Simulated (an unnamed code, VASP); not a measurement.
# V3P2O8 (P1): VASP beside the unnamed code, part 3 of 3

Wanted: the spread between two codes on one cell, functional and k mesh. Of the first pair: The structure shown is the start of the unnamed-code relaxation below; VASP solves that cell, so the two are compared at the walk's first step.

VASP 6.6.1 and the unnamed code.

So far. Step 4 (Differences): The forces differ by 11 meV/Å r.m.s., which is 3.1 % of the r.m.s. force of 0.376 eV/Å (both taken over all components). Moments aren't recorded for both runs of this pair, so they may hold unlike magnetic states. Step 5 (unnamed code: relaxation, PBEsol): This is the run of step 2 again, met here at its other cell.

In doubt: warnings of the run leave room for a lower electronic state (unnamed code), so energies may not be the lowest and differences between runs may mislead.

### 6. VASP: single point, PBEsol, relaxed cell, pair 2

Level of this step: PBEsol, spin-polarised from a ferromagnetic start; plane waves and PAW (V_sv, P, O) (VASP).

The same cell, functional, mesh and smearing now go to VASP, with its own data sets.

The input, INCAR:

```
SYSTEM = V3P2O8
PREC = Accurate
ENCUT = 600
EDIFF = 1E-06
NELM = 200
ISMEAR = -1
SIGMA = 0.01
LREAL = .FALSE.
ALGO = Normal
GGA = PS
NBANDS = 116
ISPIN = 2
MAGMOM = 2.16 2.16 2.16 2.2 2.2 2.16 0.01 0.01 0.01 0.01 0 0 0 0 -0 -0 -0 -0 0 0 0 0 -0 -0 -0 -0
LASPH = .TRUE.
LMAXMIX = 4
LORBIT = 11
LWAVE = .FALSE.
LCHARG = .FALSE.
ISIF = 2
GGA_COMPAT = .FALSE.
KPAR = 4
```

The input, POSCAR:

```
V3P2O8
1.0
    4.7498572201      0.0018493197      0.0030505405
   -0.0023060041      5.9610643729      0.0085514914
   -0.0066278366     -0.2501748195     10.3988071490
V P O
6 4 16
Direct
    0.0085613424      0.2466609181      0.2747521329
    0.9914386576      0.7533357472      0.7252470101
    0.5085613424      0.7533357472      0.2252470101
    0.5000000000      0.4999983326      0.4999995715
    1.0000000000      0.4999983326      0.9999995715
    0.4914386576      0.2466609181      0.7747521329
    0.9259000729      0.2506363701      0.5964475084
    0.5740999271      0.2506363701      0.0964475084
    0.4259000729      0.7493602952      0.9035516346
    0.0740999271      0.7493602952      0.4035516346
    0.8071205470      0.0528063076      0.6728027053
    0.6928794530      0.0528063076      0.1728027053
    0.3071205471      0.9471903577      0.8271964377
    0.1928794530      0.9471903577      0.3271964377
    0.6846836320      0.2580579910      0.9565216064
    0.8153163680      0.2580579910      0.4565216064
    0.1846836320      0.7419386742      0.5434775367
    0.3153163680      0.7419386742      0.0434775367
    0.2480201403      0.2705859162      0.6033386413
    0.2519798597      0.2705859162      0.1033386413
    0.7480201403      0.7294107491      0.8966605017
    0.7519798597      0.7294107491      0.3966605017
    0.7667282629      0.4621265997      0.6622531465
    0.7332717371      0.4621265997      0.1622531465
    0.2667282628      0.5378700656      0.8377459965
    0.2332717371      0.5378700656      0.3377459965
```

The input, KPOINTS:

```
Automatic mesh
0
Gamma
6 5 3
0 0 0
```

Potentials, in the order of the species: V_sv, P and O (PBE family, release 64).

Launch:

```console
$ mpirun -np 4 vasp_std
```

The log of the run:

```text
[banner, memory and clock lines left out]
running    4 mpi-ranks, on    1 nodes
[...]
[... a notice as in an earlier step ...]

 [... a notice as in an earlier step ...]

 LDA part: xc-table for (Slater+PW92), standard interpolation
 POSCAR, INCAR and KPOINTS ok, starting setup
[...]
entering main loop
       N       E                     dE             d eps       ncg     rms          rms(c)
DAV:   1     0.269064937645E+04    0.26906E+04   -0.11775E+05 15384   0.193E+03
DAV:   2     0.814283580541E+02   -0.26092E+04   -0.24961E+04 15772   0.544E+02
DAV:   3    -0.223719070495E+03   -0.30515E+03   -0.30048E+03 16540   0.188E+02
DAV:   4    -0.236457428159E+03   -0.12738E+02   -0.12217E+02 18432   0.352E+01
[...]
DAV:  17    -0.216131140983E+03   -0.41396E-05   -0.68929E-06 15408   0.965E-03    0.509E-03
DAV:  18    -0.216131142805E+03   -0.18217E-05   -0.25617E-06 12448   0.598E-03    0.208E-03
DAV:  19    -0.216131142920E+03   -0.11514E-06   -0.44874E-07  9688   0.266E-03
   1 F= -.21613114E+03 E0= -.21613114E+03  d E =-.438361E-14  mag=    18.0000
```

Parts of OUTCAR (step 6):

```text
  Total       -0.0640379     -0.1583594     -0.0507449      0.0000853     -0.0757001      0.0000210
  in kB       -0.3484532     -0.8616904     -0.2761212      0.0004643     -0.4119116      0.0001143
  external PRESSURE =      -0.4954216 kB  Pullay stress =       0.0000000 kB

 POSITION                                       TOTAL-FORCE (eV/Angst)
 -----------------------------------------------------------------------------------
      0.03828      1.40164      2.85923         0.012860     -0.006929      0.009471
      4.70265      4.31108      7.55117        -0.012860      0.006929     -0.009471
      2.41236      4.43527      2.35029         0.012867      0.006939     -0.009455
      2.37046      2.85636      5.20520        -0.000000     -0.000000     -0.000000
     -0.00778      2.73035     10.40308        -0.000000     -0.000000      0.000000
      2.32856      1.27745      8.06011        -0.012867     -0.006939      0.009455
      4.39336      1.34656      6.20731         0.015921     -0.025007     -0.000034
      2.72568      1.47099      1.00683        -0.015902     -0.025019     -0.000055
      2.01525      4.24173      9.40357         0.015902      0.025019      0.000055
      0.34756      4.36616      4.20309        -0.015921      0.025007      0.000034
      3.82913      0.14796      6.99926         0.007860     -0.008446     -0.001471
      3.28981      0.27283      1.79951        -0.007851     -0.008452     -0.001481
      1.45111      5.43989      8.61089         0.007851      0.008452      0.001481
      0.91180      5.56476      3.41114        -0.007860      0.008446      0.001471
[...]
-----------------------------------------------------------------------------------
    total drift:                               -0.000169      0.305170      0.079356

  FREE ENERGIE OF THE ION-ELECTRON SYSTEM (eV)
  ---------------------------------------------------
  free  energy   TOTEN  =      -216.1311429202 eV

  energy  without entropy=     -216.1311429202  energy(sigma->0) =     -216.13114292

 magnetization (x)
# of ion       s       p       d       tot
------------------------------------------
    1        0.019   0.019   2.593   2.631
    2        0.019   0.019   2.593   2.631
    3        0.019   0.019   2.593   2.631
    4        0.025   0.016   2.594   2.635
    5        0.025   0.016   2.594   2.635
    6        0.019   0.019   2.593   2.631
    7        0.011   0.014   0.000   0.025
    8        0.011   0.014   0.000   0.025
    9        0.011   0.014   0.000   0.025
   10        0.011   0.014   0.000   0.025
   11       -0.002   0.002   0.000   0.001
   12       -0.002   0.002   0.000   0.001
   13       -0.002   0.002   0.000   0.001
[...]
--------------------------------------------------
tot          0.143   0.128  15.560  15.832

[... 3 further parts left out ...]
[key lines of the parts left out:]
E-fermi :   7.6014
```

The run ends at a pressure of -0.05 GPa, with forces up to 0.030 eV/Å.

### 7. Side by side

What differs besides the data sets and the points named for the pairs above, as far as they apply: the cutoff is 420 eV in the unnamed code and 600 eV in VASP; the unnamed code's pressure holds a Pulay correction, VASP's none; site moments are counted in spheres of each program's own size. Total energies have different zeros and are not compared.

Both answers:

```tsv
quantity	unnamed code	VASP	difference
pressure (GPa)	0.00	-0.05	+0.05
total moment (μB)	18.00	18.00	0.00
moment on V4 (μB)	2.19	2.63	-0.44
moment on V5 (μB)	2.19	2.63	-0.44
moment on V2 (μB)	2.16	2.63	-0.47
moment on V1 (μB)	2.16	2.63	-0.47
moment on V3 (μB)	2.16	2.63	-0.47
moment on V6 (μB)	2.16	2.63	-0.47
```

The largest component of a force difference here is 25 meV/Å.

### 8. Outcome

| Quantity | Value |
| --- | --- |
| r.m.s. force difference (single point, PBEsol, start cell, pair 1) | 3.1 % of the r.m.s. force |
| difference in total moment (single point, PBEsol, relaxed cell, pair 2) | 0 μB |
| r.m.s. force difference (single point, PBEsol, relaxed cell, pair 2) | 10 meV/Å |

The r.m.s. force difference is 3.1 % of the r.m.s. force (single point, PBEsol, start cell, pair 1), at about the 3 % picked in this series as the mark of a large difference. How closely two codes agree says nothing of how well the functional describes the real material.

[Lines on the potential files, build, host, timing and source positions are cut from VASP's logs without a mark.]

[Logs are printed without paths, hosts, clocks, repeated set-up lines and the standing remarks that a program may print on its own settings, such as how far it seeks lower states.]

[Hosts, paths, dates, database ids (printed as entryN), source tags and the programs' standing remarks are cut or masked in the printed files.]

[VASP runs that did not converge can be left out without a line of their own.]
